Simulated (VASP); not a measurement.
# Rb2Ni3S4 (Fmmm) in VASP: single point with LDA

Aim: the single point of Rb2Ni3S4 with LDA.

Everything below comes from runs of VASP 6.6.1. Logs are shortened: lines on timing, memory, paths and dates and some standing lists are left out, and cuts for length are marked.

**1. The cell of the first run**

The structure is orthorhombic, space group Fmmm (No. 69). The conventional cell has a = 5.810 Å, b = 9.853 Å, c = 13.609 Å, α = 90.00°, β = 90.00°, γ = 90.00°. Within 4.4 Å of Rb (site symmetry mm2) lie 8 S at 3.36 to 3.62 Å and 6 Ni at 3.59 to 3.62 Å and 3 Rb at 3.82 to 4.33 Å. Ni (site symmetry mmm) has 4 S at 2.18 Å and 4 Ni at 2.86 Å within 2.9 Å. Ni (site symmetry 2/m) has 4 S at 2.19 Å and 4 Ni at 2.86 to 2.90 Å within 3.0 Å. Within 2.9 Å of S (site symmetry m) lie 3 Ni at 2.18 to 2.19 Å and 1 S at 2.84 Å.

**2. Single point, LDA**

The input, INCAR:

```
SYSTEM = Rb2Ni3S4
PREC = Accurate
ENCUT = 520
EDIFF = 1E-6
ISMEAR = -1
SIGMA = 0.01
LREAL = .False.
LASPH = .True.
NELM = 100
ALGO = Normal
ISIF = 2
LWAVE = .False.
LCHARG = .True.
GGA = CA
LELF = .True.
LVHAR = .True.
NBANDS = 46
ISYM = 0
```

The input, KPOINTS:

```
Automatic mesh
0
Gamma
  2 2 1
  0.25 0.25 0.25
```

The input, POSCAR:

```
Rb2Ni3S4
1.0
    2.9047886100      4.9263866200      0.0000000000
    2.9047886100     -4.9263866200      0.0000000000
   -2.9047886100      0.0000000000     -6.8046882100
Rb Ni S
2 3 4
Direct
    0.3409493800      0.3409493800      0.6818987600
    0.6590506200      0.6590506200      0.3181012400
    0.0000000000      0.0000000000      0.0000000000
    0.5000000000      0.0000000000      0.0000000000
    0.0000000000      0.5000000000      0.0000000000
    0.2720665350      0.9366654850      0.2087320200
    0.0633345150      0.7279334650      0.7912679800
    0.9366654850      0.2720665350      0.2087320200
    0.7279334650      0.0633345150      0.7912679800
```

Potentials or basis: VASP PAW LDA potentials, release 64 (Rb_sv, Ni, S).

Command:

```bash
$ cat potpaw_LDA.64/Rb_sv/POTCAR potpaw_LDA.64/Ni/POTCAR potpaw_LDA.64/S/POTCAR > POTCAR
$ mpirun -np 1 vasp_std > vasp.out
```

OUTCAR:

```text
SYSTEM = Rb2Ni3S4
   PREC = Accurate
   ENCUT = 520
   EDIFF = 1E-6
   ISMEAR = -1
   LREAL = .False.
   LASPH = .True.
   NELM = 100
   ISIF = 2
   GGA = CA
   ISYM = 0

 ion  position               nearest neighbor table
   1  0.341  0.341  0.682-   7 3.36   9 3.36   7 3.42   9 3.42   7 3.42   9 3.42   4 3.59   5 3.59
                             4 3.59   5 3.59   8 3.62   6 3.62   3 3.62   3 3.62   2 3.82   2 3.82
   2  0.659  0.659  0.318-   6 3.36   8 3.36   6 3.42   8 3.42   6 3.42   8 3.42   4 3.59   5 3.59
                             5 3.59   4 3.59   7 3.62   9 3.62   3 3.62   3 3.62   1 3.82   1 3.82
   3  0.000  0.000  0.000-   6 2.18   7 2.18   8 2.18   9 2.18   4 2.86   5 2.86   5 2.86   4 2.86
                             1 3.62   2 3.62   2 3.62   1 3.62
   4  0.500  0.000  0.000-   7 2.19   8 2.19   6 2.19   9 2.19   3 2.86   3 2.86   5 2.90   5 2.90
                             1 3.59   2 3.59   2 3.59   1 3.59
   5  0.000  0.500  0.000-   6 2.19   9 2.19   8 2.19   7 2.19   3 2.86   3 2.86   4 2.90   4 2.90
                             1 3.59   2 3.59   1 3.59   2 3.59
   6  0.272  0.937  0.209-   3 2.18   5 2.19   4 2.19   2 3.36   2 3.42   2 3.42   1 3.62
   7  0.063  0.728  0.791-   3 2.18   4 2.19   5 2.19   1 3.36   1 3.42   1 3.42   2 3.62
   8  0.937  0.272  0.209-   3 2.18   4 2.19   5 2.19   2 3.36   2 3.42   2 3.42   1 3.62
   9  0.728  0.063  0.791-   3 2.18   5 2.19   4 2.19   1 3.36   1 3.42   1 3.42   2 3.62

IMPORTANT INFORMATION: All symmetrisations will be switched off!
NOSYMM: (Re-)initialisation of all symmetry stuff for point group C_1.

----------------------------------------------------------------------------------------

                                     Primitive cell

  volume of cell :     194.7517

  direct lattice vectors                    reciprocal lattice vectors
     2.904788610  4.926386620  0.000000000     0.172129565  0.101494267 -0.073478752
     2.904788610 -4.926386620  0.000000000     0.172129565 -0.101494267 -0.073478752
    -2.904788610  0.000000000 -6.804688210     0.000000000  0.000000000 -0.146957505

  length of vectors
     5.719010579  5.719010579  7.398755200     0.212905614  0.212905614  0.146957505

  position of ions in fractional coordinates (direct lattice)
     0.340949380  0.340949380  0.681898760
     0.659050620  0.659050620  0.318101240
     0.000000000  0.000000000  0.000000000
     0.500000000  1.000000000  0.000000000
     1.000000000  0.500000000  0.000000000
     0.272066535  0.936665485  0.208732020
     0.063334515  0.727933465  0.791267980
     0.936665485  0.272066535  0.208732020
     0.727933465  0.063334515  0.791267980

  ion indices of the primitive-cell ions
   primitive index   ion index
                 1           1
                 2           2
                 3           3
                 4           4
                 5           5
                 6           6
                 7           7
                 8           8
                 9           9

----------------------------------------------------------------------------------------

 KPOINTS: Automatic mesh

Automatic generation of k-mesh.
 Grid dimensions read from file:
 generate k-points for:    2    2    1

 Generating k-lattice:

  Cartesian coordinates                     Fractional coordinates (reciprocal lattice)
     0.086064783  0.050747134 -0.036739376     0.500000000 -0.000000000  0.000000000
     0.086064783 -0.050747134 -0.036739376    -0.000000000  0.500000000  0.000000000
     0.000000000  0.000000000 -0.146957505     0.000000000  0.000000000  1.000000000

  Length of vectors
     0.106452807  0.106452807  0.146957505

  Shift w.r.t. Gamma in fractional coordinates (k-lattice)
     0.250000000  0.250000000  0.250000000

 -----------------------------------------------------------------------------
|                                                                             |
|           W    W    AA    RRRRR   N    N  II  N    N   GGGG   !!!           |
|           W    W   A  A   R    R  NN   N  II  NN   N  G    G  !!!           |
|           W    W  A    A  R    R  N N  N  II  N N  N  G       !!!           |
|           W WW W  AAAAAA  RRRRR   N  N N  II  N  N N  G  GGG   !            |
|           WW  WW  A    A  R   R   N   NN  II  N   NN  G    G                |
|           W    W  A    A  R    R  N    N  II  N    N   GGGG   !!!           |
|                                                                             |
|     Your reciprocal lattice and k-lattice belong to different lattice       |
|     classes:                                                                |
|                                                                             |
|        The reciprocal lattice is body-centered orthorhombic,                |
|        whereas your k-lattice is base-centered monoclinic.                  |
|                                                                             |
|     Results are often still useful ...                                      |
|                                                                             |
 -----------------------------------------------------------------------------

 WARNING: IBZKPT: internal override: KBLOWUP is changed to .FALSE.
      ... skipping the blow-up phase ...

 Subroutine IBZKPT returns following result:
 ===========================================

 Found      4 irreducible k-points:

 Following reciprocal coordinates:
            Coordinates               Weight
  0.125000  0.125000  0.250000      1.000000
 -0.375000  0.125000  0.250000      1.000000
  0.125000 -0.375000  0.250000      1.000000
 -0.375000 -0.375000  0.250000      1.000000
   k-points           NKPTS =      4   k-points in BZ     NKDIM =      4   number of bands    NBANDS=     46
   number of dos      NEDOS =    301   number of ions     NIONS =      9
   total plane-waves  NPLWV = 129024
   dimension x,y,z NGX =    48 NGY =   48 NGZ =   56
   dimension x,y,z NGXF=    96 NGYF=   96 NGZF=  112
   ions per type =               2   3   4
   NGX,Y,Z   is equivalent  to a cutoff of  13.95, 13.95, 12.58 a.u.
   NGXF,Y,Z  is equivalent  to a cutoff of  27.91, 27.91, 25.17 a.u.
 SYSTEM =  Rb2Ni3S4
   PREC   = accura    normal or accurate (medium, high low for compatibility)
   ISTART =      0    job   : 0-new  1-cont  2-samecut
   ICHARG =      2    charge: 1-file 2-atom 10-const
   ISPIN  =      1    spin polarized calculation?
   LNONCOLLINEAR =      F non collinear calculations
   LSORBIT =      F    spin-orbit coupling
   LASPH  =      T    aspherical Exc in radial PAW
   ENCUT  =  520.0 eV  38.22 Ry    6.18 a.u.  10.63 10.63 13.76*2*pi/ulx,y,z
   NELM   =    100;   NELMIN=  2; NELMDL= -5     # of ELM steps
   EDIFF  = 0.1E-05   stopping-criterion for ELM
   LREAL  =      F    real-space projection
   EDIFFG = 0.1E-04   stopping-criterion for IOM
   NSW    =      0    number of steps for IOM
   IBRION =     -1    ionic relax: 0-MD 1-quasi-New 2-CG
   NFREE  =      0    steps in history (QN), initial steepest desc. (CG)
   ISIF   =      2    stress and relaxation
   ISYM   =      0    0-nonsym 1-usesym 2-fastsym
   POTIM  = 0.5000    time-step for ionic-motion
   TEBEG  =    0.0;   TEEND  =   0.0 temperature during run
   PSTRESS=    0.0 pullay stress
   NELECT =      72.0000    total number of electrons
   NUPDOWN=      -1.0000    fix difference up-down
   EMIN   =  10.00;   EMAX   =-10.00  energy-range for DOS
   EFERMI =   0.00;   METHOD = LEGACY
   ISMEAR =    -1;   SIGMA  =   0.01  broadening in eV -4-tet -1-fermi 0-gaus
   EFERMI_NEDOS =   21; number of points for ismear=-14 and -15
   IALGO  =     38    algorithm
   IMIX   =      4    mixing-type and parameters
     AMIX     =   0.40;   BMIX     =  1.00
     AMIX_MAG =   1.60;   BMIX_MAG =  1.00
  volume/ion in A,a.u.               =      21.64       146.03
  Fermi-wavevector in a.u.,A,eV,Ry     =   1.174966  2.220364 18.783452  1.380545
  Thomas-Fermi vector in A             =   2.311354
   LORBIT       =      0    0 simple, 1 ext, 2 COOP (PROOUT), +10 PAW based schemes
   GGA     = CA    functional components
   LHFCALC =     F    Hartree Fock is set to
   AEXX    =    0.0000 exact exchange contribution
   IVDW    =     0    specifies the selected vdW correction
   LEPSILON=     F    determine dielectric tensor
   LRPA    =     F    only Hartree local field effects (RPA)
 non-spin polarized calculation
  energy-cutoff  :      520.00
  volume of cell :      194.75
 maximum number of plane-waves:      5252
 NGX is ok and might be reduce to    48
   NGX = 21   NGY = 21   NGZ = 27

 number of electron      72.0000012 magnetization

 Free energy of the ion-electron system (eV)
  ---------------------------------------------------
  ext. energy  EPLUGINS =         0.00000000
  ---------------------------------------------------
  free energy    TOTEN  =       -47.71568277 eV

  energy without entropy =      -47.71568277  energy(sigma->0) =      -47.71568277

 E-fermi :   3.9238     XC(G=0):  -9.6748

 val. band max:        3.6002991307   @ k =  -0.3750  -0.3750   0.2500
 cond. band min:       4.5180693001   @ k =   0.1250   0.1250   0.2500
 fundamental gap:      0.9177701694
 Fermi energy:         3.9237849241

 k-point     1 :       0.1250    0.1250    0.2500
  band No.  band energies     occupation
      1     -23.1926      2.00000
      2     -23.1606      2.00000
      3     -10.7249      2.00000
      4      -9.5200      2.00000
      5      -9.1550      2.00000
      6      -8.6258      2.00000
[... 38 lines left out ...]
     45       8.8089      0.00000
     46       9.0059      0.00000

 k-point     2 :      -0.3750    0.1250    0.2500
  band No.  band energies     occupation
      1     -23.1958      2.00000
      2     -23.1564      2.00000
      3     -10.6009      2.00000
      4      -9.7161      2.00000
      5      -9.1430      2.00000
      6      -8.7206      2.00000
[... 38 lines left out ...]
     45       9.1143      0.00000
     46       9.1834      0.00000

 k-point     3 :       0.1250   -0.3750    0.2500
  band No.  band energies     occupation
      1     -23.1958      2.00000
      2     -23.1564      2.00000
      3     -10.6009      2.00000
      4      -9.7161      2.00000
      5      -9.1430      2.00000
      6      -8.7206      2.00000
[... 38 lines left out ...]
     45       9.1143      0.00000
     46       9.1834      0.00000

 k-point     4 :      -0.3750   -0.3750    0.2500
  band No.  band energies     occupation
      1     -23.1911      2.00000
      2     -23.1603      2.00000
      3     -10.2789      2.00000
      4     -10.1180      2.00000
      5      -9.0799      2.00000
      6      -8.9194      2.00000
[... 38 lines left out ...]
     45       8.8330      0.00000
     46       9.0176      0.00000

------------------------ aborting loop because EDIFF is reached ----------------------------------------

  FORCE on cell =-STRESS in cart. coord.  units (eV):
  Direction    XX          YY          ZZ          XY          YZ          ZX
  --------------------------------------------------------------------------------------
  -------------------------------------------------------------------------------------
  Total       -2.9414476     -2.9906000     -3.2842967     -0.0007455     -0.0000519      0.0131157
  in kB      -24.1986117    -24.6029767    -27.0191517     -0.0061330     -0.0004268      0.1078995
  external PRESSURE =     -25.2735800 kB  Pullay stress =       0.0000000 kB

 VOLUME and BASIS-vectors are now :
 -----------------------------------------------------------------------------
  energy-cutoff  :      520.00
  volume of cell :      194.75
      direct lattice vectors                 reciprocal lattice vectors
     2.904788610  4.926386620  0.000000000     0.172129565  0.101494267 -0.073478752
     2.904788610 -4.926386620  0.000000000     0.172129565 -0.101494267 -0.073478752
    -2.904788610  0.000000000 -6.804688210     0.000000000  0.000000000 -0.146957505

 POSITION                                       TOTAL-FORCE (eV/Angst)
 -----------------------------------------------------------------------------------
     -0.00000      0.00000     -4.64011         0.005479      0.000008     -0.015862
      2.90479      0.00000     -2.16458        -0.005483     -0.000007      0.015873
      0.00000      0.00000      0.00000         0.000000      0.000000      0.000002
      1.45239      2.46319      0.00000        -0.000003     -0.000001      0.000002
      1.45239     -2.46319      0.00000         0.000001     -0.000002      0.000001
      2.90479     -3.27407     -1.42036        -0.007089     -0.018320      0.327946
      0.00000     -3.27407     -5.38433         0.007102     -0.018320     -0.327953
      2.90479      3.27407     -1.42036        -0.007095      0.018319      0.327940
      0.00000      3.27407     -5.38433         0.007087      0.018324     -0.327950
 -----------------------------------------------------------------------------------
    total drift:                                0.000003      0.000007     -0.000004

  FREE ENERGIE OF THE ION-ELECTRON SYSTEM (eV)
  ---------------------------------------------------
  free  energy   TOTEN  =       -47.7156827669 eV

  energy  without entropy=      -47.7156827669  energy(sigma->0) =      -47.71568277
```

Wall time 67 s (1 thread of Intel Xeon Platinum 8259CL at 2.50GHz (Skylake/Cascade Lake), shared host); peak memory 0.28 GiB.

What came out:

* Free energy: -47.7157 eV
* Pressure: -2.5 GPa
* Largest force: 0.329 eV/Å
* Band gap on the k mesh: 0.92 eV (least direct gap 1.00 eV)

Forces in eV/Å, atoms in the order of the input:
```
Rb   0.005  0.000 -0.016
Rb  -0.005  0.000  0.016
Ni   0.000  0.000  0.000
Ni   0.000  0.000  0.000
Ni   0.000  0.000  0.000
S   -0.007 -0.018  0.328
S    0.007 -0.018 -0.328
S   -0.007  0.018  0.328
S    0.007  0.018 -0.328
```

Caveat: the k points lie up to 0.92 Å⁻¹ apart; a shifted mesh leaves out Γ, where band edges can lie. A k mesh can miss the band edges.
